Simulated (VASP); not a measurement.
# YAu (Pm-3m) in VASP: a series of runs

The runs below take YAu through single point, with PBEsol.

All numbers are computed with VASP 6.6.1; they aren't measurements. Logs are shortened: lines on timing, memory, paths and dates and some standing lists are left out, and cuts for length are marked.

## Step 1: The structure

The structure is cubic, space group Pm-3m (No. 221). Conventional cell: a = 3.559 Å, b = 3.559 Å, c = 3.559 Å, α = 90.00°, β = 90.00°, γ = 90.00°. Y (site symmetry m-3m) has 8 Au at 3.08 Å as nearest neighbours. Au (site symmetry m-3m) has 8 Y at 3.08 Å as nearest neighbours.

## Step 2: Single point, PBEsol

Input file INCAR:

```
ALGO = Normal ; EDIFF = 1E-6
ENCUT = 520 ; GGA = PS
ISIF = 2 ; ISMEAR = 0
LASPH = True ; LCHARG = False
LREAL = False ; LWAVE = False
NBANDS = 30 ; NELM = 60
PREC = Accurate ; SIGMA = 0.02
```

Input file KPOINTS:

```
k-points
0
Gamma
  5 5 3
```

Input file POSCAR:

```
YAu
1.0
    3.5590000000      0.0000000000      0.0000000000
    0.0000000000      3.5590000000      0.0000000000
    0.0000000000      0.0000000000      7.1180000000
Y Au
2 2
Direct
    0.5000000000      0.5000000000      0.2500000000
    0.5000000000      0.5000000000      0.7500000000
    0.0000000000      0.0000000000      0.0000000000
    0.0000000000      0.0000000000      0.5000000000
```

Potentials or basis: VASP PAW PBE potentials, release 64 (Y_sv, Au).

The run is started by

```console
> cat potpaw_PBE.64/Y_sv/POTCAR potpaw_PBE.64/Au/POTCAR > POTCAR
> mpirun -np 1 vasp_std > vasp.out
```

OUTCAR:

```text
EDIFF = 1E-6
   ENCUT = 520
   GGA = PS
   ISIF = 2
   ISMEAR = 0
   LASPH = True
   LREAL = False
   NELM = 60
   PREC = Accurate

 ion  position               nearest neighbor table
   1  0.500  0.500  0.250-   3 3.08   4 3.08   3 3.08   4 3.08   3 3.08   4 3.08   3 3.08   4 3.08
                             2 3.56   2 3.56
   2  0.500  0.500  0.750-   3 3.08   4 3.08   3 3.08   4 3.08   3 3.08   4 3.08   3 3.08   4 3.08
                             1 3.56   1 3.56
   3  0.000  0.000  0.000-   1 3.08   2 3.08   1 3.08   2 3.08   1 3.08   2 3.08   1 3.08   2 3.08
                             4 3.56   4 3.56
   4  0.000  0.000  0.500-   1 3.08   2 3.08   1 3.08   2 3.08   1 3.08   2 3.08   1 3.08   2 3.08
                             3 3.56   3 3.56

  LATTYP: Found a simple tetragonal cell.
 ALAT       =     3.5590000000
 C/A-ratio  =     2.0000000000

  Lattice vectors:

 A1 = (   3.5590000000,   0.0000000000,   0.0000000000)
 A2 = (   0.0000000000,   3.5590000000,   0.0000000000)
 A3 = (   0.0000000000,   0.0000000000,   7.1180000000)

Analysis of symmetry for initial positions (statically):
=====================================================================
 Subroutine PRICEL returns following result:

  LATTYP: Found a simple cubic cell.
 ALAT       =     3.5590000000

  Lattice vectors:

 A1 = (   3.5590000000,   0.0000000000,   0.0000000000)
 A2 = (   0.0000000000,   3.5590000000,   0.0000000000)
 A3 = (   0.0000000000,   0.0000000000,   3.5590000000)

   2 primitive cells build up your supercell.

 Routine SETGRP: Setting up the symmetry group for a
 simple tetragonal supercell.

 Subroutine GETGRP returns: Found 16 space group operations
 (whereof 16 operations were pure point group operations)
 out of a pool of 16 trial point group operations.

The static configuration has the point symmetry D_4h.

Analysis of symmetry for dynamics (positions and initial velocities):
=====================================================================
 Subroutine PRICEL returns following result:

  LATTYP: Found a simple cubic cell.
 ALAT       =     3.5590000000

  Lattice vectors:

 A1 = (   3.5590000000,   0.0000000000,   0.0000000000)
 A2 = (   0.0000000000,   3.5590000000,   0.0000000000)
 A3 = (   0.0000000000,   0.0000000000,   3.5590000000)

   2 primitive cells build up your supercell.

 Routine SETGRP: Setting up the symmetry group for a
 simple tetragonal supercell.

 Subroutine GETGRP returns: Found 16 space group operations
 (whereof 16 operations were pure point group operations)
 out of a pool of 16 trial point group operations.

The dynamic configuration has the point symmetry D_4h.

 Subroutine INISYM returns: Found 16 space group operations
 (whereof 16 operations are pure point group operations),
 and found     2 'primitive' translations

----------------------------------------------------------------------------------------

                                     Primitive cell

  volume of cell :      45.0800

  direct lattice vectors                    reciprocal lattice vectors
     3.559000000  0.000000000  0.000000000     0.280977803  0.000000000  0.000000000
     0.000000000  3.559000000  0.000000000     0.000000000  0.280977803  0.000000000
     0.000000000  0.000000000  3.559000000     0.000000000  0.000000000  0.280977803

  length of vectors
     3.559000000  3.559000000  3.559000000     0.280977803  0.280977803  0.280977803

  position of ions in fractional coordinates (direct lattice)
     0.500000000  0.500000000  0.500000000
     0.000000000  0.000000000  0.000000000

  ion indices of the primitive-cell ions
   primitive index   ion index
                 1           1
                 2           3

----------------------------------------------------------------------------------------

 KPOINTS: k-points

Automatic generation of k-mesh.
 Grid dimensions read from file:
 generate k-points for:    5    5    3

 Generating k-lattice:

  Cartesian coordinates                     Fractional coordinates (reciprocal lattice)
     0.056195561  0.000000000  0.000000000     0.200000000  0.000000000  0.000000000
     0.000000000  0.056195561  0.000000000     0.000000000  0.200000000  0.000000000
     0.000000000  0.000000000  0.046829634     0.000000000  0.000000000  0.333333333

  Length of vectors
     0.056195561  0.056195561  0.046829634

  Shift w.r.t. Gamma in fractional coordinates (k-lattice)
     0.000000000  0.000000000  0.000000000

 Subroutine IBZKPT returns following result:
 ===========================================

 Found     12 irreducible k-points:

 Following reciprocal coordinates:
            Coordinates               Weight
  0.000000  0.000000  0.000000      1.000000
  0.200000  0.000000  0.000000      4.000000
  0.400000  0.000000  0.000000      4.000000
  0.200000  0.200000  0.000000      4.000000
  0.400000  0.200000  0.000000      8.000000
  0.400000  0.400000  0.000000      4.000000
  0.000000  0.000000  0.333333      2.000000
  0.200000  0.000000  0.333333      8.000000
  0.400000  0.000000  0.333333      8.000000
  0.200000  0.200000  0.333333      8.000000
  0.400000  0.200000  0.333333     16.000000
  0.400000  0.400000  0.333333      8.000000
   k-points           NKPTS =     12   k-points in BZ     NKDIM =     12   number of bands    NBANDS=     30
   number of dos      NEDOS =    301   number of ions     NIONS =      4
   total plane-waves  NPLWV =  42336
   dimension x,y,z NGX =    28 NGY =   28 NGZ =   54
   dimension x,y,z NGXF=    56 NGYF=   56 NGZF=  108
   ions per type =               2   2
   NGX,Y,Z   is equivalent  to a cutoff of  13.08, 13.08, 12.61 a.u.
   NGXF,Y,Z  is equivalent  to a cutoff of  26.16, 26.16, 25.22 a.u.
 SYSTEM =  unknown system
   PREC   = accura    normal or accurate (medium, high low for compatibility)
   ISTART =      0    job   : 0-new  1-cont  2-samecut
   ICHARG =      2    charge: 1-file 2-atom 10-const
   ISPIN  =      1    spin polarized calculation?
   LNONCOLLINEAR =      F non collinear calculations
   LSORBIT =      F    spin-orbit coupling
   LASPH  =      T    aspherical Exc in radial PAW
   ENCUT  =  520.0 eV  38.22 Ry    6.18 a.u.   6.62  6.62 13.23*2*pi/ulx,y,z
   NELM   =     60;   NELMIN=  2; NELMDL= -5     # of ELM steps
   EDIFF  = 0.1E-05   stopping-criterion for ELM
   LREAL  =      F    real-space projection
   EDIFFG = 0.1E-04   stopping-criterion for IOM
   NSW    =      0    number of steps for IOM
   IBRION =     -1    ionic relax: 0-MD 1-quasi-New 2-CG
   NFREE  =      0    steps in history (QN), initial steepest desc. (CG)
   ISIF   =      2    stress and relaxation
   ISYM   =      2    0-nonsym 1-usesym 2-fastsym
   POTIM  = 0.5000    time-step for ionic-motion
   TEBEG  =    0.0;   TEEND  =   0.0 temperature during run
   PSTRESS=    0.0 pullay stress
   NELECT =      44.0000    total number of electrons
   NUPDOWN=      -1.0000    fix difference up-down
   EMIN   =  10.00;   EMAX   =-10.00  energy-range for DOS
   EFERMI =   0.00;   METHOD = LEGACY
   ISMEAR =     0;   SIGMA  =   0.02  broadening in eV -4-tet -1-fermi 0-gaus
   EFERMI_NEDOS =   21; number of points for ismear=-14 and -15
   IALGO  =     38    algorithm
   IMIX   =      4    mixing-type and parameters
     AMIX     =   0.40;   BMIX     =  1.00
     AMIX_MAG =   1.60;   BMIX_MAG =  1.00
  volume/ion in A,a.u.               =      22.54       152.11
  Fermi-wavevector in a.u.,A,eV,Ry     =   1.288905  2.435678 22.603050  1.661277
  Thomas-Fermi vector in A             =   2.420831
   LORBIT       =      0    0 simple, 1 ext, 2 COOP (PROOUT), +10 PAW based schemes
   GGA     = PS    functional components
   LHFCALC =     F    Hartree Fock is set to
   AEXX    =    0.0000 exact exchange contribution
   IVDW    =     0    specifies the selected vdW correction
   LEPSILON=     F    determine dielectric tensor
   LRPA    =     F    only Hartree local field effects (RPA)
 non-spin polarized calculation
 Gauss-broadening in eV      SIGMA  =   0.02
  energy-cutoff  :      520.00
  volume of cell :       90.16
 maximum number of plane-waves:      2454
 NGX is ok and might be reduce to    28
   NGX = 13   NGY = 13   NGZ = 27

 number of electron      44.0000006 magnetization

 Free energy of the ion-electron system (eV)
  ---------------------------------------------------
  ext. energy  EPLUGINS =         0.00000000
  ---------------------------------------------------
  free energy    TOTEN  =       -25.02168415 eV

  energy without entropy =      -25.02106309  energy(sigma->0) =      -25.02137362

 E-fermi :   6.0819     XC(G=0): -11.2190

 val. band max:        6.0656215220   @ k =   0.4000   0.4000   0.3333
 cond. band min:       6.1557842883   @ k =   0.0000   0.0000   0.0000
 fundamental gap:      0.0901627662
 Fermi energy:         6.0818899183

 k-point     1 :       0.0000    0.0000    0.0000
  band No.  band energies     occupation
      1     -36.7495      2.00000
      2     -36.7234      2.00000
      3     -16.9662      2.00000
      4     -16.6194      2.00000
      5     -16.6194      2.00000
      6     -16.5977      2.00000
[... 22 lines left out ...]
     29      10.6931      0.00000
     30      10.6931      0.00000

 k-point     2 :       0.2000    0.0000    0.0000
  band No.  band energies     occupation
      1     -36.7404      2.00000
      2     -36.7153      2.00000
      3     -16.9420      2.00000
      4     -16.7505      2.00000
      5     -16.7099      2.00000
      6     -16.6112      2.00000
[... 22 lines left out ...]
     29      10.0600      0.00000
     30      10.4079      0.00000

 k-point     3 :       0.4000    0.0000    0.0000
  band No.  band energies     occupation
      1     -36.7258      2.00000
      2     -36.7022      2.00000
      3     -16.9548      2.00000
      4     -16.9024      2.00000
      5     -16.8886      2.00000
      6     -16.5981      2.00000
[... 286 lines left out ...]
     29       9.7310      0.00000
     30       9.8310      0.00000

 k-point    12 :       0.4000    0.4000    0.3333
  band No.  band energies     occupation
      1     -36.6984      2.00000
      2     -36.6864      2.00000
      3     -16.8896      2.00000
      4     -16.8838      2.00000
      5     -16.8713      2.00000
      6     -16.8700      2.00000
[... 22 lines left out ...]
     29      10.1035      0.00000
     30      10.3232      0.00000

------------------------ aborting loop because EDIFF is reached ----------------------------------------

  FORCE on cell =-STRESS in cart. coord.  units (eV):
  Direction    XX          YY          ZZ          XY          YZ          ZX
  --------------------------------------------------------------------------------------
  -------------------------------------------------------------------------------------
  Total       -0.1977121     -0.1977121     -0.7539895      0.0000000      0.0000000      0.0000000
  in kB       -3.5134179     -3.5134179    -13.3986778      0.0000000      0.0000000      0.0000000
  external PRESSURE =      -6.8085046 kB  Pullay stress =       0.0000000 kB

 VOLUME and BASIS-vectors are now :
 -----------------------------------------------------------------------------
  energy-cutoff  :      520.00
  volume of cell :       90.16
      direct lattice vectors                 reciprocal lattice vectors
     3.559000000  0.000000000  0.000000000     0.280977803  0.000000000  0.000000000
     0.000000000  3.559000000  0.000000000     0.000000000  0.280977803  0.000000000
     0.000000000  0.000000000  7.118000000     0.000000000  0.000000000  0.140488901

 POSITION                                       TOTAL-FORCE (eV/Angst)
 -----------------------------------------------------------------------------------
      1.77950      1.77950      1.77950        -0.000000     -0.000000     -0.000000
      1.77950      1.77950      5.33850         0.000000      0.000000     -0.000000
      0.00000      0.00000      0.00000         0.000000      0.000000      0.000000
      0.00000      0.00000      3.55900         0.000000      0.000000      0.000000
 -----------------------------------------------------------------------------------
    total drift:                                0.000000      0.000000      0.000000

  FREE ENERGIE OF THE ION-ELECTRON SYSTEM (eV)
  ---------------------------------------------------
  free  energy   TOTEN  =       -25.0216841498 eV

  energy  without entropy=      -25.0210630918  energy(sigma->0) =      -25.02137362
```

Run time: 34 s. Hardware: 1 thread of Intel Xeon Platinum 8259CL at 2.50GHz (Skylake/Cascade Lake), shared host; peak memory 0.21 GiB.

The run converged, but a check on its numbers failed (symmetry, net force, bounds or a known fault of this set-up), so they aren't taken as properties of the crystal.

Caveat: the PAW data sets were made with another functional, which shifts forces and pressure a little; the run breaks the cell's symmetry a little.

## Step 3: Single point, PBEsol

This run uses another cell than the first one, of 25.71 Å³/atom, 1.140 times its volume.

Input file INCAR:

```
SYSTEM = YAu
PREC = Accurate
ENCUT = 520
EDIFF = 1E-6
ISMEAR = 0
SIGMA = 0.02
LREAL = .False.
LASPH = .True.
NELM = 80
ALGO = Normal
ISIF = 2
LWAVE = .False.
LCHARG = .False.
GGA = PS
NBANDS = 30
```

Input file KPOINTS:

```
regular mesh
0
Gamma
  5 5 3
  0 0 0
```

Input file POSCAR:

```
YAu
1.0
    3.5590000000      0.0000000000      0.0000000000
    0.0000000000      3.5590000000      0.0000000000
    0.0000000000      0.0000000000      8.1180000000
Y Au
2 2
Direct
    0.5000000000      0.5000000000      0.2192042375
    0.5000000000      0.5000000000      0.6576127125
    0.0000000000      0.0000000000      0.0000000000
    0.0000000000      0.0000000000      0.4384084750
```

Potentials or basis: VASP PAW PBE potentials, release 64 (Y_sv, Au).

The run is started by

```console
> cat potpaw_PBE.64/Y_sv/POTCAR potpaw_PBE.64/Au/POTCAR > POTCAR
> mpirun -np 1 vasp_std > vasp.out
```

Wall time 38 s (1 thread of Intel Xeon Platinum 8259CL at 2.50GHz (Skylake/Cascade Lake), shared host); peak memory 0.22 GiB.

Results (log left out):

- Free energy: -24.0378 eV
- Largest force: 0.939 eV/Å
- Band gap on the k mesh: none (metal or under the smearing width)

Forces on the atoms (eV/Å):
```
Y    0.000  0.000 -0.939
Y    0.000  0.000  0.824
Au   0.000  0.000 -0.173
Au   0.000  0.000  0.288
```

Levels at points of the mesh, in eV from the Fermi level:
```tsv
k point	band 18	band 19	band 20	band 21	band 22	band 23	band 24	band 25	band 26	band 27
(0.00, 0.00, 0.00)	-3.78	-3.62	-3.55	-3.01	-0.06	0.70	0.71	1.78	1.78	3.01
```

Caveat: the PAW data sets were made with another functional, which shifts forces and pressure a little.

[end of part 1 of 2]
